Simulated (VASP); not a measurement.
# Hf (Fm-3m) in VASP: notebook

One crystal, Hf, is run at these levels: PBE, BLYP+D3(BJ), RPBE+U, LMBJ; tasks: core levels, density of states, optical spectrum, band structure.

All numbers are computed with VASP 6.6.1; they aren't measurements. Logs are shortened: lines on timing, memory, paths and dates and some standing lists are left out, and cuts for length are marked.

### 1 The structure

Symmetry: Fm-3m, No. 225, cubic system. The conventional cell has a = 4.440 Å, b = 4.440 Å, c = 4.440 Å, α = 90.00°, β = 90.00°, γ = 90.00°. Around Hf (site symmetry m-3m) lie 12 Hf at 3.14 Å.

This isn't the form of Hf at room conditions, which is hcp.

### 2 Core levels, PBE

The input, INCAR:

```
  PREC = Accurate
  ENCUT = 520
  EDIFF = 1E-6
  ISMEAR = 0
  SIGMA = 0.05
  LREAL = False
  LASPH = True
  NELM = 80
  ALGO = Normal
  ISIF = 2
  LWAVE = False
  LCHARG = False
  GGA = PE
  ICORELEVEL = 1
```

The input, KPOINTS:

```
regular mesh
0
Gamma
  10 10 10
```

The input, POSCAR:

```
Hf
1.0
    0.0000000000      2.2200000000      2.2200000000
    2.2200000000      0.0000000000      2.2200000000
    2.2200000000      2.2200000000      0.0000000000
Hf
1
Direct
    0.0000000000      0.0000000000      0.0000000000
```

Potentials or basis: VASP PAW PBE potentials, release 64 (Hf_pv).

On the command line:

```bash
$ cat potpaw_PBE.64/Hf_pv/POTCAR > POTCAR
$ mpirun -np 1 vasp_std > vasp.out
```

OUTCAR:

```text
PREC = Accurate
   ENCUT = 520
   EDIFF = 1E-6
   ISMEAR = 0
   LREAL = False
   LASPH = True
   NELM = 80
   ISIF = 2
   GGA = PE

 ion  position               nearest neighbor table
   1  0.000  0.000  0.000-

  LATTYP: Found a face centered cubic cell.
 ALAT       =     4.4400000000

  Lattice vectors:

 A1 = (   0.0000000000,   2.2200000000,   2.2200000000)
 A2 = (   2.2200000000,   0.0000000000,   2.2200000000)
 A3 = (   2.2200000000,   2.2200000000,   0.0000000000)

Analysis of symmetry for initial positions (statically):
=====================================================================
 Subroutine PRICEL returns:
 Original cell was already a primitive cell.

 Routine SETGRP: Setting up the symmetry group for a
 face centered cubic supercell.

 Subroutine GETGRP returns: Found 48 space group operations
 (whereof 48 operations were pure point group operations)
 out of a pool of 48 trial point group operations.

The static configuration has the point symmetry O_h .

Analysis of symmetry for dynamics (positions and initial velocities):
=====================================================================
 Subroutine PRICEL returns:
 Original cell was already a primitive cell.

 Routine SETGRP: Setting up the symmetry group for a
 face centered cubic supercell.

 Subroutine GETGRP returns: Found 48 space group operations
 (whereof 48 operations were pure point group operations)
 out of a pool of 48 trial point group operations.

The dynamic configuration has the point symmetry O_h .

 Subroutine INISYM returns: Found 48 space group operations
 (whereof 48 operations are pure point group operations),
 and found     1 'primitive' translations

----------------------------------------------------------------------------------------

                                     Primitive cell

  volume of cell :      21.8821

  direct lattice vectors                    reciprocal lattice vectors
     0.000000000  2.220000000  2.220000000    -0.225225225  0.225225225  0.225225225
     2.220000000  0.000000000  2.220000000     0.225225225 -0.225225225  0.225225225
     2.220000000  2.220000000  0.000000000     0.225225225  0.225225225 -0.225225225

  length of vectors
     3.139554108  3.139554108  3.139554108     0.390101533  0.390101533  0.390101533

  position of ions in fractional coordinates (direct lattice)
     0.000000000  0.000000000  0.000000000

  ion indices of the primitive-cell ions
   primitive index   ion index
                 1           1

----------------------------------------------------------------------------------------

 KPOINTS: regular mesh

Automatic generation of k-mesh.
 Grid dimensions read from file:
 generate k-points for:   10   10   10

 Generating k-lattice:

  Cartesian coordinates                     Fractional coordinates (reciprocal lattice)
    -0.022522523  0.022522523  0.022522523     0.100000000  0.000000000  0.000000000
     0.022522523 -0.022522523  0.022522523     0.000000000  0.100000000  0.000000000
     0.022522523  0.022522523 -0.022522523     0.000000000  0.000000000  0.100000000

  Length of vectors
     0.039010153  0.039010153  0.039010153

  Shift w.r.t. Gamma in fractional coordinates (k-lattice)
     0.000000000  0.000000000  0.000000000

 Subroutine IBZKPT returns following result:
 ===========================================

 Found     47 irreducible k-points:

 Following reciprocal coordinates:
            Coordinates               Weight
  0.000000  0.000000  0.000000      1.000000
  0.100000  0.000000  0.000000      8.000000
  0.200000  0.000000  0.000000      8.000000
  0.300000  0.000000  0.000000      8.000000
  0.400000  0.000000  0.000000      8.000000
  0.500000  0.000000  0.000000      4.000000
[... 16 lines left out ...]
  0.300000  0.300000  0.000000      6.000000
  0.400000  0.300000  0.000000     24.000000
 [... further k-points ...]
   k-points           NKPTS =     47   k-points in BZ     NKDIM =     47   number of bands    NBANDS=      9
   number of dos      NEDOS =    301   number of ions     NIONS =      1
   total plane-waves  NPLWV =  13824
   dimension x,y,z NGX =    24 NGY =   24 NGZ =   24
   dimension x,y,z NGXF=    48 NGYF=   48 NGZF=   48
   ions per type =               1
   NGX,Y,Z   is equivalent  to a cutoff of  12.71, 12.71, 12.71 a.u.
   NGXF,Y,Z  is equivalent  to a cutoff of  25.42, 25.42, 25.42 a.u.
 SYSTEM =  unknown system
   PREC   = accura    normal or accurate (medium, high low for compatibility)
   ISTART =      0    job   : 0-new  1-cont  2-samecut
   ICHARG =      2    charge: 1-file 2-atom 10-const
   ISPIN  =      1    spin polarized calculation?
   LNONCOLLINEAR =      F non collinear calculations
   LSORBIT =      F    spin-orbit coupling
   LASPH  =      T    aspherical Exc in radial PAW
   ENCUT  =  520.0 eV  38.22 Ry    6.18 a.u.   5.84  5.84  5.84*2*pi/ulx,y,z
   NELM   =     80;   NELMIN=  2; NELMDL= -5     # of ELM steps
   EDIFF  = 0.1E-05   stopping-criterion for ELM
   LREAL  =      F    real-space projection
   EDIFFG = 0.1E-04   stopping-criterion for IOM
   NSW    =      0    number of steps for IOM
   IBRION =     -1    ionic relax: 0-MD 1-quasi-New 2-CG
   NFREE  =      0    steps in history (QN), initial steepest desc. (CG)
   ISIF   =      2    stress and relaxation
   ISYM   =      2    0-nonsym 1-usesym 2-fastsym
   POTIM  = 0.5000    time-step for ionic-motion
   TEBEG  =    0.0;   TEEND  =   0.0 temperature during run
   PSTRESS=    0.0 pullay stress
   NELECT =      10.0000    total number of electrons
   NUPDOWN=      -1.0000    fix difference up-down
   EMIN   =  10.00;   EMAX   =-10.00  energy-range for DOS
   EFERMI =   0.00;   METHOD = LEGACY
   ISMEAR =     0;   SIGMA  =   0.05  broadening in eV -4-tet -1-fermi 0-gaus
   EFERMI_NEDOS =   21; number of points for ismear=-14 and -15
   IALGO  =     38    algorithm
   IMIX   =      4    mixing-type and parameters
     AMIX     =   0.40;   BMIX     =  1.00
     AMIX_MAG =   1.60;   BMIX_MAG =  1.00
  volume/ion in A,a.u.               =      21.88       147.67
  Fermi-wavevector in a.u.,A,eV,Ry     =   1.260991  2.382927 21.634588  1.590097
  Thomas-Fermi vector in A             =   2.394472
   LORBIT       =      0    0 simple, 1 ext, 2 COOP (PROOUT), +10 PAW based schemes
   GGA     = PE    functional components
   LHFCALC =     F    Hartree Fock is set to
   AEXX    =    0.0000 exact exchange contribution
   IVDW    =     0    specifies the selected vdW correction
   LEPSILON=     F    determine dielectric tensor
   LRPA    =     F    only Hartree local field effects (RPA)
 non-spin polarized calculation
 Gauss-broadening in eV      SIGMA  =   0.05
  energy-cutoff  :      520.00
  volume of cell :       21.88
 maximum number of plane-waves:       609
   NGX = 11   NGY = 11   NGZ = 11

 number of electron      10.0000000 magnetization

 Free energy of the ion-electron system (eV)
  ---------------------------------------------------
  ext. energy  EPLUGINS =         0.00000000
  ---------------------------------------------------
  free energy    TOTEN  =        -9.85128677 eV

  energy without entropy =       -9.85018036  energy(sigma->0) =       -9.85073357

 the core state eigenenergies are
   1-  1s -65250.6416  2s -11149.2455  2p  -9786.4681  3s  -2532.5898  3p  -2125.6642
       3d  -1644.7457  4s   -502.0925  4p   -368.6398  4d   -196.3550  4f     -6.6450
       5s    -56.7392

 E-fermi :   4.9234     XC(G=0): -11.3845

 val. band max:        4.8843680093   @ k =   0.3000   0.0000   0.0000
 cond. band min:       4.9294895059   @ k =  -0.2000   0.1000   0.0000
 fundamental gap:      0.0451214966
 Fermi energy:         4.9234240429

 k-point     1 :       0.0000    0.0000    0.0000
  band No.  band energies     occupation
      1     -25.0241      2.00000
      2     -25.0241      2.00000
      3     -25.0241      2.00000
      4      -2.3898      2.00000
      5       6.3169      0.00000
      6       6.3169      0.00000
      7       6.3169      0.00000
      8       9.1867      0.00000
      9       9.1867      0.00000

 k-point     2 :       0.1000    0.0000    0.0000
  band No.  band energies     occupation
      1     -25.1133      2.00000
      2     -25.0353      2.00000
      3     -25.0353      2.00000
      4      -2.0351      2.00000
      5       5.9691      0.00000
      6       6.4797      0.00000
      7       6.4797      0.00000
      8       9.0140      0.00000
      9       9.0140      0.00000

 k-point     3 :       0.2000    0.0000    0.0000
  band No.  band energies     occupation
      1     -25.3406      2.00000
      2     -25.0646      2.00000
      3     -25.0646      2.00000
      4      -1.0757      2.00000
      5       5.2879      0.00000
      6       6.7148      0.00000
      7       6.7148      0.00000
      8       8.9248      0.00000
      9       8.9248      0.00000

 k-point     4 :       0.3000    0.0000    0.0000
  band No.  band energies     occupation
      1     -25.6105      2.00000
      2     -25.1005      2.00000
      3     -25.1005      2.00000
      4       0.1316      2.00000
      5       4.8844      1.73070
      6       6.5391      0.00000
      7       6.5391      0.00000
      8       9.6305      0.00000
      9       9.6305      0.00000

 k-point     5 :       0.4000    0.0000    0.0000
  band No.  band energies     occupation
      1     -25.8206      2.00000
      2     -25.1292      2.00000
      3     -25.1292      2.00000
      4       0.9733      2.00000
      5       5.1635      0.00000
      6       6.2181      0.00000
      7       6.2181      0.00000
      8      10.7679      0.00000
      9      10.7679      0.00000

 k-point     6 :       0.5000    0.0000    0.0000
  band No.  band energies     occupation
      1     -25.8990      2.00000
      2     -25.1402      2.00000
      3     -25.1402      2.00000
      4       1.2024      2.00000
      5       5.5466      0.00000
      6       6.0843      0.00000
      7       6.0843      0.00000
      8      11.3680      0.00000
      9      11.3680      0.00000
[... 169 lines left out ...]
 k-point    21 :      -0.3000    0.2000    0.0000
  band No.  band energies     occupation
      1     -25.6960      2.00000
      2     -25.3526      2.00000
      3     -25.1410      2.00000
      4       1.9129      2.00000
      5       4.5332      2.00000
      6       5.0556      0.00019
      7       7.2079      0.00000
      8       9.1740      0.00000
      9      12.2884      0.00000

 k-point    22 :      -0.2000    0.2000    0.0000
  band No.  band energies     occupation
      1     -25.5674      2.00000
      2     -25.2692      2.00000
      3     -25.0961      2.00000
      4       0.7632      2.00000
      5       4.5845      2.00000
      6       5.7377      0.00000
      7       7.5124      0.00000
      8       7.9765      0.00000
      9      11.2474      0.00000

 k-point    23 :       0.3000    0.3000    0.0000
  band No.  band energies     occupation
      1     -25.5822      2.00000
      2     -25.2313      2.00000
      3     -25.2313      2.00000
      4       0.8863      2.00000
      5       3.6304      2.00000
      6       5.9934      0.00000
      7       8.8082      0.00000
      8       8.8082      0.00000
      9      10.5072      0.00000

 k-point    24 :       0.4000    0.3000    0.0000
  band No.  band energies     occupation
      1     -25.6943      2.00000
      2     -25.2946      2.00000
      3     -25.2662      2.00000
      4       1.5615      2.00000
      5       3.3521      2.00000
      6       5.7731      0.00000
      7       9.0747      0.00000
      8      10.0975      0.00000
      9      11.2180      0.00000

------------------------ aborting loop because EDIFF is reached ----------------------------------------

  FORCE on cell =-STRESS in cart. coord.  units (eV):
  Direction    XX          YY          ZZ          XY          YZ          ZX
  --------------------------------------------------------------------------------------
  -------------------------------------------------------------------------------------
  Total        0.3407099      0.3407099      0.3407099     -0.0000000     -0.0000000     -0.0000000
  in kB       24.9463142     24.9463142     24.9463142     -0.0000000     -0.0000000     -0.0000000
  external PRESSURE =      24.9463142 kB  Pullay stress =       0.0000000 kB

 VOLUME and BASIS-vectors are now :
 -----------------------------------------------------------------------------
  energy-cutoff  :      520.00
  volume of cell :       21.88
      direct lattice vectors                 reciprocal lattice vectors
     0.000000000  2.220000000  2.220000000    -0.225225225  0.225225225  0.225225225
     2.220000000  0.000000000  2.220000000     0.225225225 -0.225225225  0.225225225
     2.220000000  2.220000000  0.000000000     0.225225225  0.225225225 -0.225225225

 POSITION                                       TOTAL-FORCE (eV/Angst)
 -----------------------------------------------------------------------------------
      0.00000      0.00000      0.00000         0.000000      0.000000      0.000000
 -----------------------------------------------------------------------------------
    total drift:                               -0.000000      0.000000      0.000000

  FREE ENERGIE OF THE ION-ELECTRON SYSTEM (eV)
  ---------------------------------------------------
  free  energy   TOTEN  =        -9.8512867699 eV

  energy  without entropy=       -9.8501803625  energy(sigma->0) =       -9.85073357
```

Run time: 5.2 s. Hardware: 1 thread of AMD EPYC 9R45 (Zen 5), shared host; peak memory 0.11 GiB.

Results:

| Item | Value |
| --- | --- |
| Free energy | -9.8513 eV |
| Pressure | 2.5 GPa |
| Band gap on the k mesh | none (metal or under the smearing width) |

Core levels (eV, on the scale of the bands):
| atom | levels |
| --- | --- |
| 1 Hf | 1s -65250.6, 2s -11149.2, 2p -9786.5, 3s -2532.6, 3p -2125.7, 3d -1644.7, 4s -502.1, 4p -368.6, 4d -196.4, 4f -6.6, 5s -56.7 |

Spin-orbit coupling is left out, which matters for the levels of Hf.

[end of part 1 of 3]
